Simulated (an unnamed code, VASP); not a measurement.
**Cross-check of Cu3N between VASP and the unnamed code**

One calculation is typed for both programs; each brings its own data sets. How far apart do they land? The cell is taken from a series of runs on this material, whose earlier steps may have relaxed, scaled, displaced or heated it; both programs get it as it stands.

Main program and level: unnamed code; plane waves, with VASP 6.6.1 beside it; PBE.

### Step 1. The starting structure

Symmetry: Pm-3m, No. 221, cubic system. The conventional cell has a = 3.827 Å, b = 3.827 Å, c = 3.827 Å, α = 90.00°, β = 90.00°, γ = 90.00°. Nearest to Cu lie 2 N at 1.91 Å. Nearest to N lie 6 Cu at 1.91 Å. Farther neighbours and most contacts between anions are not listed.

Coordinates:

```xyz
4
Lattice="3.8273 0.0000 0.0000 0.0000 3.8273 0.0000 0.0000 0.0000 3.8273" Properties=species:S:1:pos:R:3 pbc="T T T"
Cu    1.9136    0.0000    0.0000
Cu    0.0000    1.9136    0.0000
Cu    0.0000    0.0000    1.9136
N     0.0000    0.0000    0.0000
```

### Step 2. VASP: zone-centre phonons, PBE

Second derivatives magnify differences that forces hide, and they need a tight electronic threshold.

Lines of VASP's logs that name or quote its potential files are left out.

INCAR

```
SYSTEM = Cu3N
PREC = Accurate
ENCUT = 600
EDIFF = 1E-08
NELM = 120
ISMEAR = 0
SIGMA = 0.01
LREAL = .FALSE.
ALGO = Normal
GGA = PE
NBANDS = 25
LASPH = .TRUE.
LORBIT = 11
LWAVE = .FALSE.
LCHARG = .FALSE.
ISIF = 2
IBRION = 8
LEPSILON = .TRUE.
GGA_COMPAT = .FALSE.
EFERMI = MIDGAP
KPAR = 2
```

POSCAR

```
Cu3N
1.0
    3.8272904701      0.0000000000      0.0000000000
    0.0000000000      3.8272904701      0.0000000000
    0.0000000000      0.0000000000      3.8272904701
Cu N
3 1
Direct
    0.5000000000      0.0000000000      0.0000000000
    0.0000000000      0.5000000000      0.0000000000
    0.0000000000      0.0000000000      0.5000000000
    0.0000000000      0.0000000000      0.0000000000
```

KPOINTS

```
Automatic mesh
0
Gamma
10 10 10
0 0 0
```

PAW data sets: Cu and N (PBE family, release 64).

Launch:

```console
> mpirun -np 2 vasp_std
```

Numbers of over 12 decimals in the logs are rounded to 6 here.

What it wrote:

```text
[banner, memory and clock lines left out]
running    2 mpi-ranks, on    1 nodes
 distrk:  each k-point on    1 cores,    2 groups
 distr:  one band on    1 cores,    1 groups

 POSCAR found type information on POSCAR CuN
 POSCAR found :  2 types and       4 ions
 LDA part: xc-table for (Slater+PW92), standard interpolation
 POSCAR, INCAR and KPOINTS ok, starting setup
 FFT: planning ... GRIDC
 FFT: planning ... GRID_SOFT
 FFT: planning ... GRID
 WAVECAR not read
 entering main loop
       N       E                     dE             d eps       ncg     rms          rms(c)
DAV:   1     0.304737398705E+03    0.30474E+03   -0.19348E+04  2800   0.266E+03
DAV:   2     0.149883628524E+02   -0.28975E+03   -0.27902E+03  2802   0.406E+02
DAV:   3    -0.215800835392E+02   -0.36568E+02   -0.35243E+02  3931   0.174E+02
DAV:   4    -0.229635560126E+02   -0.13835E+01   -0.13690E+01  3907   0.357E+01
DAV:   5    -0.229774950368E+02   -0.13939E-01   -0.13928E-01  3912   0.366E+00    0.156E+01
DAV:   6    -0.207447884467E+02    0.22327E+01   -0.41594E+01  3757   0.145E+02    0.101E+01
DAV:   7    -0.183901268617E+02    0.23547E+01   -0.10239E+01  3364   0.816E+01    0.255E+00
DAV:   8    -0.184175591666E+02   -0.27432E-01   -0.75096E-01  3541   0.676E+00    0.143E+00
DAV:   9    -0.183930490823E+02    0.24510E-01   -0.39147E-02  3722   0.285E+00    0.303E-01
DAV:  10    -0.183921613144E+02    0.88777E-03   -0.11029E-02  3879   0.172E+00    0.137E-01
DAV:  11    -0.183919486916E+02    0.21262E-03   -0.18693E-03  4369   0.818E-01    0.563E-02
DAV:  12    -0.183918989282E+02    0.49763E-04   -0.32455E-04  4467   0.200E-01    0.116E-02
DAV:  13    -0.183919016855E+02   -0.27573E-05   -0.35940E-05  3682   0.580E-02    0.832E-03
DAV:  14    -0.183919018010E+02   -0.11544E-06   -0.56383E-06  4007   0.234E-02    0.356E-03
DAV:  15    -0.183919015808E+02    0.22020E-06   -0.16974E-06  3663   0.228E-02    0.198E-03
DAV:  16    -0.183919016329E+02   -0.52107E-07   -0.13731E-07  3644   0.546E-03    0.118E-03
DAV:  17    -0.183919016140E+02    0.18905E-07   -0.30048E-08  3001   0.179E-03    0.457E-04
DAV:  18    -0.183919016146E+02   -0.65302E-09   -0.19140E-08  1724   0.159E-03
   1 F= -.18391902E+02 E0= -.18391902E+02  d E =-.585378E-70
 Linear response reoptimize wavefunctions to high precision
DAV:   1    -0.183919016149E+02   -0.24556E-09   -0.87096E-09  3043   0.843E-04
DAV:   2    -0.183919016149E+02   -0.49113E-10   -0.21313E-10  1459   0.131E-04
 Linear response G [H, r] |phi>, progress :
  Direction:   1
       N       E                     dE             d eps       ncg     rms
RMM:   1    -0.102434776482E+03   -0.10243E+03   -0.21824E+02  3545   0.344E+02
RMM:   2    -0.107883192366E+03   -0.54484E+01   -0.72203E+00  3509   0.727E+01
RMM:   3    -0.111006196427E+03   -0.31230E+01   -0.73481E+00  4296   0.256E+01
RMM:   4    -0.111252261776E+03   -0.24607E+00   -0.34358E-01  4231   0.548E+00
RMM:   5    -0.111270982053E+03   -0.18720E-01   -0.48036E-02  4435   0.155E+00
RMM:   6    -0.111272215643E+03   -0.12336E-02   -0.34471E-03  4489   0.357E-01
RMM:   7    -0.111272225575E+03   -0.99318E-05   -0.28723E-04  4560   0.992E-02
RMM:   8    -0.111272255132E+03   -0.29557E-04   -0.26719E-04  4493   0.321E-02
RMM:   9    -0.111272240801E+03    0.14331E-04   -0.90283E-05  4492   0.136E-02
RMM:  10    -0.111272247044E+03   -0.62432E-05   -0.14911E-04  4413   0.883E-03
RMM:  11    -0.111272245808E+03    0.12357E-05   -0.13599E-04  4113   0.729E-03
RMM:  12    -0.111272253303E+03   -0.74949E-05   -0.21074E-04  3411   0.703E-03
RMM:  13    -0.111272246959E+03    0.63446E-05   -0.14744E-04  2827   0.702E-03
RMM:  14    -0.111272243759E+03    0.32002E-05   -0.11534E-04  2657   0.705E-03
 Linear response G [H, r] |phi>, progress :
  Direction:   2
       N       E                     dE             d eps       ncg     rms
RMM:   1    -0.994511441626E+02   -0.99451E+02   -0.21507E+02  3646   0.336E+02
RMM:   2    -0.102425224644E+03   -0.29741E+01   -0.12786E+01  3521   0.733E+01
RMM:   3    -0.104994080388E+03   -0.25689E+01   -0.91398E+00  4320   0.283E+01
RMM:   4    -0.105334422223E+03   -0.34034E+00   -0.70595E-01  4169   0.600E+00
RMM:   5    -0.105350434139E+03   -0.16012E-01   -0.66806E-02  4454   0.187E+00
RMM:   6    -0.105351907957E+03   -0.14738E-02   -0.45201E-03  4468   0.424E-01
RMM:   7    -0.105351924877E+03   -0.16920E-04    0.24517E-04  4582   0.127E-01
RMM:   8    -0.105351966226E+03   -0.41349E-04    0.28667E-04  4554   0.407E-02
RMM:   9    -0.105351932340E+03    0.33887E-04    0.67589E-04  4569   0.173E-02
RMM:  10    -0.105351939226E+03   -0.68866E-05    0.61352E-04  4534   0.105E-02
RMM:  11    -0.105351932347E+03    0.68797E-05    0.68366E-04  4286   0.891E-03
RMM:  12    -0.105351941624E+03   -0.92770E-05    0.59113E-04  3572   0.840E-03
RMM:  13    -0.105351973308E+03   -0.31685E-04    0.27418E-04  2999   0.839E-03
RMM:  14    -0.105351971062E+03    0.22465E-05    0.29675E-04  2875   0.841E-03
[...]
RMM:  15    -0.205362647365E+01   -0.12318E-05   -0.12535E-07 10067   0.701E-04    0.656E-05
RMM:  16    -0.205362648542E+01   -0.11771E-07   -0.38997E-08  7888   0.374E-04    0.674E-05
RMM:  17    -0.205362665972E+01   -0.17430E-06   -0.47379E-08  8387   0.379E-04    0.308E-05
RMM:  18    -0.205362593048E+01    0.72924E-06   -0.38090E-08 10019   0.411E-04    0.222E-05
[...]
RMM:   8    -0.205348500480E+01   -0.66538E-03   -0.47776E-04  9615   0.179E-01    0.224E-02
RMM:   9    -0.205384240170E+01   -0.35740E-03   -0.48543E-05  9357   0.709E-02    0.554E-03
RMM:  10    -0.205355944144E+01    0.28296E-03   -0.18122E-05  9478   0.260E-02    0.354E-03
RMM:  11    -0.205358613492E+01   -0.26693E-04   -0.63221E-06  9015   0.913E-03    0.106E-03
RMM:  12    -0.205361892698E+01   -0.32792E-04   -0.18971E-06 10099   0.422E-03    0.617E-04
RMM:  13    -0.205362404972E+01   -0.51227E-05   -0.79270E-07  9914   0.123E-03    0.515E-04
RMM:  14    -0.205362505297E+01   -0.10032E-05   -0.58042E-07  9889   0.169E-03    0.702E-05
RMM:  15    -0.205362641234E+01   -0.13594E-05   -0.11884E-07 10105   0.723E-04    0.705E-05
RMM:  16    -0.205362642494E+01   -0.12605E-07   -0.36343E-08  8019   0.381E-04    0.727E-05
RMM:  17    -0.205362675228E+01   -0.32733E-06   -0.61062E-08  5584   0.327E-04    0.585E-05
RMM:  18    -0.205362636380E+01    0.38847E-06   -0.60297E-08 10848   0.557E-04    0.622E-05
 change of polarisation eV/A/(eV/A) component  3 :    -0.263    -0.539     3.992
 dielectric tensor                  component  3 :    -0.849    -1.740    13.885
 Linear response DOF=           3
 Linear response progress:
  Degree of freedom:   1/  3
       N       E                     dE             d eps       ncg     rms          rms(c)
RMM:   1    -0.246704846750E+00   -0.24670E+00   -0.27135E-01  9617   0.655E+00
RMM:   2    -0.240597282418E+00    0.61076E-02   -0.11951E-02  7861   0.161E+00    0.106E-01
RMM:   3    -0.241635851693E+00   -0.10386E-02   -0.33045E-03  9399   0.476E-01    0.665E-02
RMM:   4    -0.242007558994E+00   -0.37171E-03   -0.14751E-04  8895   0.120E-01    0.136E-02
RMM:   5    -0.242131037339E+00   -0.12348E-03   -0.28746E-05  9794   0.393E-02    0.381E-03
RMM:   6    -0.242160287779E+00   -0.29250E-04   -0.51124E-07  8053   0.120E-02    0.230E-03
RMM:   7    -0.242187936312E+00   -0.27649E-04    0.65759E-07  8110   0.805E-03    0.590E-04
RMM:   8    -0.242186593409E+00    0.13429E-05   -0.74912E-07  9338   0.324E-03    0.275E-04
RMM:   9    -0.242185560502E+00    0.10329E-05    0.23062E-08  9281   0.111E-03    0.172E-04
RMM:  10    -0.242184732782E+00    0.82772E-06   -0.87861E-08  9843   0.580E-04    0.423E-05
RMM:  11    -0.242184673963E+00    0.58819E-07   -0.37914E-08  9410   0.260E-04    0.215E-05
RMM:  12    -0.242184704117E+00   -0.30154E-07   -0.30206E-08 10456   0.179E-04    0.406E-06
RMM:  13    -0.242184727387E+00   -0.23270E-07   -0.35684E-08 10295   0.145E-04    0.301E-06
RMM:  14    -0.242184726211E+00    0.11758E-08   -0.29597E-08 10624   0.138E-04    0.478E-07
 first order change of Fermi-energy   0.79289E-03
 force on displaced ion       1 direction 1 : -19.770  -0.000   0.000
 Born effective charge ion    1 direction 1 :   1.517   0.000   0.000
 Linear response progress:
  Degree of freedom:   2/  3
       N       E                     dE             d eps       ncg     rms          rms(c)
RMM:   1    -0.245802208104E+00   -0.24580E+00   -0.15314E-01 15850   0.455E+00
RMM:   2    -0.243655492684E+00    0.21467E-02   -0.85724E-03 13515   0.126E+00    0.155E-01
RMM:   3    -0.244021796079E+00   -0.36630E-03   -0.22610E-03 16307   0.359E-01    0.100E-01
RMM:   4    -0.244462610642E+00   -0.44081E-03   -0.32784E-04 15839   0.140E-01    0.135E-02
RMM:   5    -0.244398692367E+00    0.63918E-04   -0.16929E-05 16129   0.305E-02    0.638E-03
RMM:   6    -0.244398613701E+00    0.78666E-07   -0.16995E-06 14438   0.129E-02    0.205E-03
RMM:   7    -0.244396081050E+00    0.25327E-05    0.12625E-07 14010   0.831E-03    0.689E-04
RMM:   8    -0.244388806775E+00    0.72743E-05   -0.25571E-07 17303   0.303E-03    0.305E-04
RMM:   9    -0.244384821255E+00    0.39855E-05    0.60596E-08 16222   0.862E-04    0.141E-04
RMM:  10    -0.244383800692E+00    0.10206E-05   -0.64008E-08 15524   0.423E-04    0.572E-05
RMM:  11    -0.244383676822E+00    0.12387E-06    0.21690E-09 16684   0.371E-04    0.776E-05
RMM:  12    -0.244383519545E+00    0.15728E-06   -0.39174E-08 15847   0.222E-04    0.326E-05
RMM:  13    -0.244383455099E+00    0.64446E-07   -0.34830E-08 17531   0.196E-04    0.919E-06
RMM:  14    -0.244383548152E+00   -0.93053E-07   -0.35008E-08 18278   0.142E-04    0.589E-06
RMM:  15    -0.244383643595E+00   -0.95444E-07   -0.32305E-08 17401   0.130E-04    0.252E-06
RMM:  16    -0.244383650481E+00   -0.68854E-08   -0.31138E-08 18916   0.128E-04    0.419E-07
 first order change of Fermi-energy   0.55823E-04
 force on displaced ion       1 direction 2 :   0.000  -1.845   0.000
 Born effective charge ion    1 direction 2 :   0.000  -0.022   0.000
 Linear response progress:
  Degree of freedom:   3/  3
       N       E                     dE             d eps       ncg     rms          rms(c)
RMM:   1    -0.245472281366E+00   -0.24547E+00    0.19937E-01 12086   0.423E+00
RMM:   2    -0.234645176846E+00    0.10827E-01   -0.32844E-02  7970   0.197E+00    0.139E-01
RMM:   3    -0.236771796867E+00   -0.21266E-02   -0.97212E-03  9679   0.580E-01    0.526E-02
RMM:   4    -0.237438710009E+00   -0.66691E-03   -0.41588E-04  9515   0.142E-01    0.217E-02
RMM:   5    -0.237800775790E+00   -0.36207E-03   -0.69937E-05  9799   0.579E-02    0.751E-03
RMM:   6    -0.237748340383E+00    0.52435E-04   -0.82172E-06  8294   0.242E-02    0.405E-03
RMM:   7    -0.237714380027E+00    0.33960E-04    0.40381E-07  8183   0.157E-02    0.109E-03
RMM:   8    -0.237725655319E+00   -0.11275E-04   -0.72928E-07  9733   0.600E-03    0.592E-04
RMM:   9    -0.237729989399E+00   -0.43341E-05   -0.11063E-07  8946   0.193E-03    0.340E-04
RMM:  10    -0.237729452301E+00    0.53710E-06    0.44915E-09  9367   0.111E-03    0.134E-04
RMM:  11    -0.237727611373E+00    0.18409E-05   -0.40090E-08  8221   0.650E-04    0.449E-05
RMM:  12    -0.237727126537E+00    0.48484E-06    0.13611E-09 10441   0.341E-04    0.162E-05
RMM:  13    -0.237727216700E+00   -0.90163E-07    0.17025E-09 10096   0.181E-04    0.721E-06
RMM:  14    -0.237727254977E+00   -0.38278E-07   -0.33811E-09 10379   0.147E-04    0.227E-06
RMM:  15    -0.237727243862E+00    0.11115E-07    0.44638E-10 10542   0.144E-04    0.715E-07
RMM:  16    -0.237727237154E+00    0.67084E-08    0.10179E-09  9337   0.139E-04    0.280E-07
 first order change of Fermi-energy  -0.97298E-03
 force on displaced ion       4 direction 1 : -16.901  -0.000  -0.000
 Born effective charge ion    4 direction 1 :  -1.492   0.000   0.000
 Born effective charges drift removed
 Linear response finished
```

(Continued in part 2 of 3.)

[Lines on the potential files, build, host, timing and source positions are cut from VASP's logs without a mark.]

[Logs are printed without paths, hosts, clocks, repeated set-up lines and the standing remarks that a program may print on its own settings, such as how far it seeks lower states.]

[Hosts, paths, dates, database ids (printed as entryN), source tags and the programs' standing remarks are cut or masked in the printed files.]

[VASP runs that did not converge can be left out without a line of their own.]
